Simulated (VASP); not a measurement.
# Gap, carriers and strain in RuSe2 (Pa-3), part 2 of 7

The runs below take RuSe2 at its given cell and follow the band edges through several levels. The start is a cell from a database of measured crystal structures.

VASP 6.6.1, plane waves and PAW; the level of theory is named at each step.

Still holding for the runs below: This run has no spin polarisation, although Ru can carry a moment.

So far: The starting structure; Relaxation of the atoms.

## Step 3: Bands on a dense mesh

Level of this step: PBEsol, no spin polarisation; plane waves and PAW (Ru_pv, Se) (VASP).

A dense even mesh and a path are solved together, since either alone can miss a band edge.

INCAR

```
SYSTEM = RuSe2
PREC = Accurate
ENCUT = 400
EDIFF = 1E-06
NELM = 100
ISMEAR = 0
SIGMA = 0.02
LREAL = .FALSE.
ALGO = Normal
GGA = PS
NBANDS = 80
LORBIT = 11
LWAVE = .FALSE.
LCHARG = .FALSE.
KPAR = 8
ISIF = 2
```

POSCAR

```
RuSe2
1.0
    5.9336000000      0.0000000000      0.0000000000
    0.0000000000      5.9336000000      0.0000000000
    0.0000000000      0.0000000000      5.9336000000
Ru Se
4 8
Direct
    0.0000000000      0.0000000000      0.0000000000
    0.5000000000      0.0000000000      0.5000000000
    0.5000000000      0.5000000000      0.0000000000
    0.0000000000      0.5000000000      0.5000000000
    0.3786884965      0.3786884965      0.3786884965
    0.1213115035      0.6213115035      0.8786884965
    0.8786884965      0.1213115035      0.6213115035
    0.6213115035      0.8786884965      0.1213115035
    0.6213115035      0.6213115035      0.6213115035
    0.8786884965      0.3786884965      0.1213115035
    0.1213115035      0.8786884965      0.3786884965
    0.3786884965      0.1213115035      0.8786884965
```

KPOINTS

```
Automatic mesh
0
Gamma
8 8 8
0 0 0
```

KPOINTS_OPT

```
Line mode
24
Line-mode
Reciprocal
  0.00000000   0.00000000   0.00000000 GAMMA
  0.00000000   0.50000000   0.00000000 X

  0.00000000   0.50000000   0.00000000 X
  0.50000000   0.50000000   0.00000000 M

  0.50000000   0.50000000   0.00000000 M
  0.00000000   0.00000000   0.00000000 GAMMA

  0.00000000   0.00000000   0.00000000 GAMMA
  0.50000000   0.50000000   0.50000000 R

  0.50000000   0.50000000   0.50000000 R
  0.00000000   0.50000000   0.00000000 X

  0.50000000   0.50000000   0.00000000 M
  0.50000000   0.50000000   0.50000000 R
```

PAW data sets: Ru_pv and Se (PBE family, release 64).

Started as:

```
> mpirun -np 8 vasp_std
```

The program printed:

```text
[banner, memory and clock lines left out]
running    8 mpi-ranks, on    1 nodes
 distrk:  each k-point on    1 cores,    8 groups
 distr:  one band on    1 cores,    1 groups

 POSCAR found type information on POSCAR RuSe
 POSCAR found :  2 types and      12 ions
 [... a notice as in an earlier step ...]

 [... a notice as in an earlier step ...]

 LDA part: xc-table for (Slater+PW92), standard interpolation
 POSCAR, INCAR and KPOINTS ok, starting setup
 FFT: planning ... GRIDC
 FFT: planning ... GRID_SOFT
 FFT: planning ... GRID
 WAVECAR not read
 entering main loop
       N       E                     dE             d eps       ncg     rms          rms(c)
DAV:   1     0.799329670642E+03    0.79933E+03   -0.46572E+04  8048   0.101E+03
DAV:   2    -0.286302281298E+02   -0.82796E+03   -0.78546E+03  8160   0.304E+02
DAV:   3    -0.781688598033E+02   -0.49539E+02   -0.48498E+02  8448   0.706E+01
DAV:   4    -0.789574390770E+02   -0.78858E+00   -0.78709E+00  8232   0.859E+00
DAV:   5    -0.789758376193E+02   -0.18399E-01   -0.18396E-01 10248   0.119E+00    0.264E+01
DAV:   6    -0.779178448653E+02    0.10580E+01   -0.42953E+00  8128   0.112E+01    0.103E+01
DAV:   7    -0.775891302266E+02    0.32871E+00   -0.17928E+00  7728   0.799E+00    0.918E+00
DAV:   8    -0.772881818378E+02    0.30095E+00   -0.75725E-01  7840   0.465E+00    0.572E-01
DAV:   9    -0.772888110150E+02   -0.62918E-03   -0.31087E-02  8616   0.533E-01    0.321E-01
DAV:  10    -0.772883555715E+02    0.45544E-03   -0.32348E-03  8256   0.251E-01    0.979E-02
DAV:  11    -0.772883606231E+02   -0.50515E-05   -0.26970E-04  8360   0.729E-02    0.375E-02
DAV:  12    -0.772883606003E+02    0.22737E-07   -0.44733E-05  8416   0.299E-02    0.130E-02
DAV:  13    -0.772883589527E+02    0.16476E-05   -0.10537E-05  8768   0.141E-02    0.606E-03
DAV:  14    -0.772883586642E+02    0.28855E-06   -0.78893E-07  4784   0.364E-03
   1 F= -.77288359E+02 E0= -.77288359E+02  d E =-.717663E-11
 Start KPOINTS_OPT (optional k-point list driver)
k-point batch [1-45\144]
       N       E                     dE             ncg
DAV:   1     0.100611357429E+05   -0.43741E+05     8056
DAV:   2    -0.271353379457E+05   -0.37196E+05     8224
DAV:   3    -0.292732839909E+05   -0.21379E+04     8448
DAV:   4    -0.293076544222E+05   -0.34370E+02     8384
DAV:   5    -0.293087233880E+05   -0.10690E+01    10520
DAV:   6    -0.293087381389E+05   -0.14751E-01     8792
DAV:   7    -0.293087383623E+05   -0.22340E-03    10792
DAV:   8    -0.293087383643E+05   -0.20453E-05     6224
DAV:   9    -0.293087383645E+05   -0.20996E-06     5528
[...]
k-point batch [136-144\144]
       N       E                     dE             ncg
DAV:   1     0.734960090414E+05   -0.18960E+05     1640
DAV:   2     0.660693810908E+05   -0.74266E+04     1624
DAV:   3     0.656168093149E+05   -0.45257E+03     1712
DAV:   4     0.656095344588E+05   -0.72749E+01     1760
DAV:   5     0.656093397041E+05   -0.19475E+00     2064
DAV:   6     0.656093378919E+05   -0.18122E-02     1800
DAV:   7     0.656093378672E+05   -0.24608E-04     2048
DAV:   8     0.656093378670E+05   -0.19741E-06     1336
```

Run time: 4.5 min. Hardware: 8 MPI ranks of Intel Xeon Platinum 8488C (Sapphire Rapids), shared host; peak memory 6 GiB.

From OUTCAR (step 3):

```text
 Found     45 irreducible k-points:

   k-points           NKPTS =     45   k-points in BZ     NKDIM =     45   number of bands    NBANDS=     80

   NELECT =     104.0000    total number of electrons

 E-fermi :   7.2649

 k-point     1 :       0.0000    0.0000    0.0000
  band No.  band energies     occupation
    ...
     48       6.4572      2.00000
     49       6.8030      2.00000
     50       6.8030      2.00000
     51       6.8030      2.00000
     52       6.8065      2.00000
     53       7.3459      0.00000
     54       9.0316      0.00000
     55       9.0316      0.00000
     56       9.0316      0.00000
     57       9.5705      0.00000
    ...

 k-point     2 :       0.1250    0.0000    0.0000
  band No.  band energies     occupation
    ...
     48       6.4754      2.00000
     49       6.7472      2.00000
     50       6.8000      2.00000
     51       6.8501      2.00000
     52       6.8637      2.00000
     53       7.5584      0.00000
     54       8.9567      0.00000
     55       9.0140      0.00000
     56       9.0614      0.00000
     57       9.4405      0.00000
    ...

  Total       -1.7749601     -1.7749601     -1.7749601      0.0000000      0.0000000     -0.0000000
  in kB      -13.6127036    -13.6127036    -13.6127036      0.0000000      0.0000000     -0.0000000
  external PRESSURE =     -13.6127036 kB  Pullay stress =       0.0000000 kB

 POSITION                                       TOTAL-FORCE (eV/Angst)
 -----------------------------------------------------------------------------------
      0.00000      0.00000      0.00000         0.000000      0.000000      0.000000
      2.96680      0.00000      2.96680         0.000000      0.000000      0.000000
      2.96680      2.96680      0.00000         0.000000      0.000000      0.000000
      0.00000      2.96680      2.96680         0.000000      0.000000      0.000000
      2.24699      2.24699      2.24699        -0.000549     -0.000549     -0.000549
      0.71981      3.68661      5.21379         0.000549      0.000549     -0.000549
      5.21379      0.71981      3.68661        -0.000549      0.000549      0.000549
      3.68661      5.21379      0.71981         0.000549     -0.000549      0.000549
      3.68661      3.68661      3.68661         0.000549      0.000549      0.000549
      5.21379      2.24699      0.71981        -0.000549     -0.000549      0.000549
      0.71981      5.21379      2.24699         0.000549     -0.000549     -0.000549
      2.24699      0.71981      5.21379        -0.000549      0.000549     -0.000549
 -----------------------------------------------------------------------------------
    total drift:                                0.000000      0.000000     -0.000000

  FREE ENERGIE OF THE ION-ELECTRON SYSTEM (eV)
  ---------------------------------------------------
  free  energy   TOTEN  =       -77.2883586642 eV

  energy  without entropy=      -77.2883586642  energy(sigma->0) =      -77.28835866

 total charge
# of ion       s       p       d       tot
------------------------------------------
    1        0.315   6.278   6.140  12.733
    2        0.315   6.278   6.140  12.733
    3        0.315   6.278   6.140  12.733
    4        0.315   6.278   6.140  12.733
    5        1.462   2.263   0.104   3.829
    6        1.462   2.263   0.104   3.829
    7        1.462   2.263   0.104   3.829
    8        1.462   2.263   0.104   3.829
    9        1.462   2.263   0.104   3.829
   10        1.462   2.263   0.104   3.829
   11        1.462   2.263   0.104   3.829
   12        1.462   2.263   0.104   3.829
--------------------------------------------------
tot         12.956  43.215  25.392  81.563

[... 6 parts as in an earlier step ...]

[... 7 further parts left out ...]
```

Numbers from this step:

| Property | Result |
| --- | --- |
| SCF cycles | 14 |
| bands | 80 |
| irreducible k-points | 45 |
| free energy (TOTEN) | -77.2884 eV |
| pressure | -1.361 GPa |
| least gap on mesh and path | 0.1567 eV |
| least direct gap on mesh and path | 0.5393 eV |
| valence top at k | 0, 0.4130, 0 |

Electronic bands along the path, in eV, zero at the valence-band top; v1 is the highest filled band, c1 the lowest empty one:

```tsv
point	v4	v3	v2	v1	c1	c2	c3	c4
Γ	-0.39	-0.39	-0.39	-0.38	0.16	1.84	1.84	1.84
0.48 of the way	-0.51	-0.35	-0.24	-0.15	0.80	1.63	1.88	1.99
X	-0.23	-0.23	-0.04	-0.04	1.68	1.68	1.77	1.77
0.52 of the way	-0.19	-0.19	-0.15	-0.15	1.63	1.63	1.80	1.80
M	-0.18	-0.18	-0.18	-0.18	1.92	1.92	1.92	1.92
0.48 of the way	-0.31	-0.27	-0.20	-0.18	1.16	1.63	1.93	1.99
Γ	-0.39	-0.39	-0.39	-0.38	0.16	1.84	1.84	1.84
0.52 of the way	-0.46	-0.24	-0.24	-0.20	1.39	1.81	2.12	2.12
R	-0.75	-0.75	-0.75	-0.75	1.59	1.59	1.59	1.59
0.52 of the way	-0.40	-0.40	-0.11	-0.11	1.66	1.66	2.32	2.32
X	-0.23	-0.23	-0.04	-0.04	1.68	1.68	1.77	1.77
jump to M	-0.18	-0.18	-0.18	-0.18	1.92	1.92	1.92	1.92
0.48 of the way	-0.42	-0.42	-0.42	-0.42	1.90	1.90	1.90	1.90
R	-0.75	-0.75	-0.75	-0.75	1.59	1.59	1.59	1.59
```

Of the projections kept (Ru, Se), the largest for each band there; the rest of the weight can lie on other orbitals:

```tsv
point	v4	v3	v2	v1	c1	c2	c3	c4
Γ	Ru 0.89	Ru 0.89	Ru 0.89	Ru 0.98	Se 1.00	Ru 0.82	Ru 0.82	Ru 0.82
X	Ru 0.79	Ru 0.79	Ru 0.86	Ru 0.86	Ru 0.51	Ru 0.51	Se 0.56	Se 0.56
M	Ru 0.71	Ru 0.71	Ru 0.70	Ru 0.71	Ru 0.53	Ru 0.53	Ru 0.53	Ru 0.53
Γ	Ru 0.89	Ru 0.89	Ru 0.89	Ru 0.98	Se 1.00	Ru 0.82	Ru 0.82	Ru 0.82
R	Ru 0.97	Ru 0.97	Ru 0.97	Ru 0.97	Ru 0.83	Ru 0.83	Ru 0.83	Ru 0.83
X	Ru 0.79	Ru 0.79	Ru 0.86	Ru 0.86	Ru 0.51	Ru 0.51	Se 0.56	Se 0.56
```

The path shows an indirect gap of 0.16 eV (valence top between Γ and X, conduction bottom at Γ). The least direct gap is 0.54 eV.

## Step 4: Effective masses

Masses follow from the curvature at each edge; two step lengths test the parabola and the numerical noise.

INCAR

```
SYSTEM = RuSe2
PREC = Accurate
ENCUT = 400
EDIFF = 1E-08
NELM = 100
ISMEAR = 0
SIGMA = 0.02
LREAL = .FALSE.
ALGO = Normal
GGA = PS
NBANDS = 64
LORBIT = 11
LWAVE = .FALSE.
LCHARG = .FALSE.
KPAR = 8
```

POSCAR is that of step 3.

KPOINTS

```
Automatic mesh
0
Gamma
6 6 6
0 0 0
```

KPOINTS_OPT

```
points round the band edges
26
Reciprocal
  0.0000000000   0.4130434800   0.0000000000 1
  0.0000000000   0.0000000000   0.0000000000 1
 -0.0075548942   0.4130434800   0.0000000000 1
  0.0075548942   0.4130434800   0.0000000000 1
  0.0000000000   0.4054885858   0.0000000000 1
  0.0000000000   0.4205983742   0.0000000000 1
  0.0000000000   0.4130434800  -0.0075548942 1
  0.0000000000   0.4130434800   0.0075548942 1
 -0.0283308531   0.4130434800   0.0000000000 1
  0.0283308531   0.4130434800   0.0000000000 1
  0.0000000000   0.3847126269   0.0000000000 1
  0.0000000000   0.4413743331   0.0000000000 1
  0.0000000000   0.4130434800  -0.0283308531 1
  0.0000000000   0.4130434800   0.0283308531 1
 -0.0075548942   0.0000000000   0.0000000000 1
  0.0075548942   0.0000000000   0.0000000000 1
  0.0000000000  -0.0075548942   0.0000000000 1
  0.0000000000   0.0075548942   0.0000000000 1
  0.0000000000   0.0000000000  -0.0075548942 1
  0.0000000000   0.0000000000   0.0075548942 1
 -0.0283308531   0.0000000000   0.0000000000 1
  0.0283308531   0.0000000000   0.0000000000 1
  0.0000000000  -0.0283308531   0.0000000000 1
  0.0000000000   0.0283308531   0.0000000000 1
  0.0000000000   0.0000000000  -0.0283308531 1
  0.0000000000   0.0000000000   0.0283308531 1
```

Started as:

```
> mpirun -np 8 vasp_std
```

The program printed:

```text
[... set-up lines as in an earlier step ...]
 entering main loop
       N       E                     dE             d eps       ncg     rms          rms(c)
DAV:   1     0.807509006552E+03    0.80751E+03   -0.48137E+04  3568   0.126E+03
DAV:   2    -0.191176477473E+02   -0.82663E+03   -0.79897E+03  3496   0.353E+02
DAV:   3    -0.773459488598E+02   -0.58228E+02   -0.56490E+02  3688   0.832E+01
DAV:   4    -0.789477300396E+02   -0.16018E+01   -0.15940E+01  3392   0.135E+01
DAV:   5    -0.789753540567E+02   -0.27624E-01   -0.27618E-01  3960   0.176E+00    0.264E+01
DAV:   6    -0.779155997070E+02    0.10598E+01   -0.63765E+00  3216   0.139E+01    0.102E+01
DAV:   7    -0.775761171154E+02    0.33948E+00   -0.30453E+00  3216   0.991E+00    0.919E+00
DAV:   8    -0.772883799319E+02    0.28774E+00   -0.97264E-01  3160   0.563E+00    0.612E-01
DAV:   9    -0.772890480037E+02   -0.66807E-03   -0.46312E-02  3448   0.760E-01    0.358E-01
DAV:  10    -0.772883286771E+02    0.71933E-03   -0.63724E-03  3256   0.413E-01    0.995E-02
DAV:  11    -0.772882921808E+02    0.36496E-04   -0.49800E-04  3320   0.120E-01    0.358E-02
DAV:  12    -0.772882900569E+02    0.21240E-05   -0.52625E-05  3288   0.361E-02    0.118E-02
DAV:  13    -0.772882891554E+02    0.90151E-06   -0.79299E-06  3472   0.119E-02    0.580E-03
DAV:  14    -0.772882888575E+02    0.29785E-06   -0.91615E-07  3408   0.455E-03    0.164E-03
DAV:  15    -0.772882887740E+02    0.83568E-07   -0.13057E-07  3264   0.119E-03    0.575E-04
DAV:  16    -0.772882888105E+02   -0.36525E-07   -0.85751E-09  1536   0.362E-04    0.253E-04
DAV:  17    -0.772882888312E+02   -0.20751E-07   -0.46820E-09  1536   0.227E-04    0.113E-04
DAV:  18    -0.772882888292E+02    0.20609E-08   -0.80011E-10  1536   0.107E-04
   1 F= -.77288289E+02 E0= -.77288289E+02  d E =-.366985E-11
 Start KPOINTS_OPT (optional k-point list driver)
k-point batch [1-24\26]
       N       E                     dE             ncg
DAV:   1     0.549904065194E+04   -0.15436E+05     3608
DAV:   2    -0.143701775989E+05   -0.19869E+05     3576
DAV:   3    -0.156254814346E+05   -0.12553E+04     3640
DAV:   4    -0.156564375121E+05   -0.30956E+02     3440
DAV:   5    -0.156571607622E+05   -0.72325E+00     4288
DAV:   6    -0.156571694902E+05   -0.87279E-02     3552
DAV:   7    -0.156571698314E+05   -0.34128E-03     4360
DAV:   8    -0.156571698348E+05   -0.33816E-05     3480
DAV:   9    -0.156571698349E+05   -0.11728E-06     2632
DAV:  10    -0.156571698349E+05   -0.58208E-08     2192
k-point batch [25-26\26]
       N       E                     dE             ncg
DAV:   1     0.190655085327E+05   -0.37899E+02      296
DAV:   2     0.174181143605E+05   -0.16474E+04      288
DAV:   3     0.173253968052E+05   -0.92718E+02      296
DAV:   4     0.173234911981E+05   -0.19056E+01      272
DAV:   5     0.173234341488E+05   -0.57049E-01      368
DAV:   6     0.173234333949E+05   -0.75391E-03      288
DAV:   7     0.173234333838E+05   -0.11090E-04      368
DAV:   8     0.173234333836E+05   -0.16409E-06      288
DAV:   9     0.173234333836E+05   -0.40309E-08      216
```

Run time: 1.9 min. Hardware: 8 MPI ranks; peak memory 3.6 GiB; 14 min of CPU time.

From OUTCAR (step 4):

```text
 Found     24 irreducible k-points:

   NELECT =     104.0000    total number of electrons

 E-fermi :   7.2647

 k-point     1 :       0.0000    0.0000    0.0000
  band No.  band energies     occupation
    ...
     48       6.4572      2.00000
     49       6.8030      2.00000
     50       6.8030      2.00000
     51       6.8030      2.00000
     52       6.8065      2.00000
     53       7.3458      0.00000
     54       9.0316      0.00000
     55       9.0316      0.00000
     56       9.0316      0.00000
     57       9.5705      0.00000
    ...

 k-point     2 :       0.1667    0.0000    0.0000
  band No.  band energies     occupation
    ...
     48       6.4877      2.00000
     49       6.7165      2.00000
     50       6.8062      2.00000
     51       6.8826      2.00000
     52       6.9191      2.00000
     53       7.6996      0.00000
     54       8.9095      0.00000
     55       9.0176      0.00000
     56       9.0896      0.00000
     57       9.3737      0.00000
    ...

  Total       -1.7781113     -1.7781113     -1.7781113      0.0000000      0.0000000     -0.0000000
  in kB      -13.6368707    -13.6368707    -13.6368707      0.0000000      0.0000000     -0.0000000
  external PRESSURE =     -13.6368707 kB  Pullay stress =       0.0000000 kB

 POSITION                                       TOTAL-FORCE (eV/Angst)
 -----------------------------------------------------------------------------------
      0.00000      0.00000      0.00000        -0.000000      0.000000      0.000000
      2.96680      0.00000      2.96680        -0.000000      0.000000      0.000000
      2.96680      2.96680      0.00000        -0.000000      0.000000      0.000000
      0.00000      2.96680      2.96680        -0.000000      0.000000      0.000000
      2.24699      2.24699      2.24699        -0.000575     -0.000575     -0.000575
      0.71981      3.68661      5.21379         0.000575      0.000575     -0.000575
      5.21379      0.71981      3.68661        -0.000575      0.000575      0.000575
      3.68661      5.21379      0.71981         0.000575     -0.000575      0.000575
      3.68661      3.68661      3.68661         0.000575      0.000575      0.000575
      5.21379      2.24699      0.71981        -0.000575     -0.000575      0.000575
      0.71981      5.21379      2.24699         0.000575     -0.000575     -0.000575
      2.24699      0.71981      5.21379        -0.000575      0.000575     -0.000575
 -----------------------------------------------------------------------------------
    total drift:                                0.000000      0.000000     -0.000000

  FREE ENERGIE OF THE ION-ELECTRON SYSTEM (eV)
  ---------------------------------------------------
  free  energy   TOTEN  =       -77.2882888292 eV

  energy  without entropy=      -77.2882888292  energy(sigma->0) =      -77.28828883

 total charge
# of ion       s       p       d       tot
------------------------------------------
    1        0.315   6.278   6.140  12.732
    2        0.315   6.278   6.140  12.732
    3        0.315   6.278   6.140  12.732
    4        0.315   6.278   6.140  12.732
    5        1.462   2.263   0.104   3.829
    6        1.462   2.263   0.104   3.829
    7        1.462   2.263   0.104   3.829
    8        1.462   2.263   0.104   3.829
    9        1.462   2.263   0.104   3.829
   10        1.462   2.263   0.104   3.829
   11        1.462   2.263   0.104   3.829
   12        1.462   2.263   0.104   3.829
--------------------------------------------------
tot         12.956  43.215  25.391  81.563

[... 9 parts as in an earlier step ...]

[... 5 further parts left out ...]
```

This step gave:

| Property | Result |
| --- | --- |
| SCF cycles | 18 |
| bands | 64 |
| irreducible k-points | 24 |
| free energy (TOTEN) | -77.2883 eV |
| pressure | -1.364 GPa |

Central differences; holes have negative curvature. Effective masses along the Cartesian axes:

```tsv
edge	band from the gap	direction	step (Å⁻¹)	mass (electron masses)
VBM	-1	x	0.008	-1.709
VBM	-1	y	0.008	-0.8401
VBM	-1	z	0.008	-0.8623
VBM	-1	x	0.03	-1.696
VBM	-1	y	0.03	-0.8368
VBM	-1	z	0.03	-0.8695
CBM	1	x	0.008	0.2821
CBM	1	y	0.008	0.2821
CBM	1	z	0.008	0.2821
CBM	1	x	0.03	0.2839
CBM	1	y	0.03	0.2839
CBM	1	z	0.03	0.2839
```

The run ends at a pressure of -1.36 GPa, with forces up to 1.0e-3 eV/Å.

(Continued in part 3 of 7.)

[Lines on the potential files, build, host, timing and source positions are cut from VASP's logs without a mark.]

[Logs are printed without paths, hosts, clocks, repeated set-up lines and the standing remarks that a program may print on its own settings, such as how far it seeks lower states.]

[Hosts, paths, dates, database ids (printed as entryN), source tags and the programs' standing remarks are cut or masked in the printed files.]

[In band tables of VASP the shares of atoms and orbitals are scaled to a sum of 1 inside the atoms' spheres.]

[Gaps and slopes under strain along one axis are those of the sampled path and mesh points; where strain splits equal valleys, another of them can be the edge.]
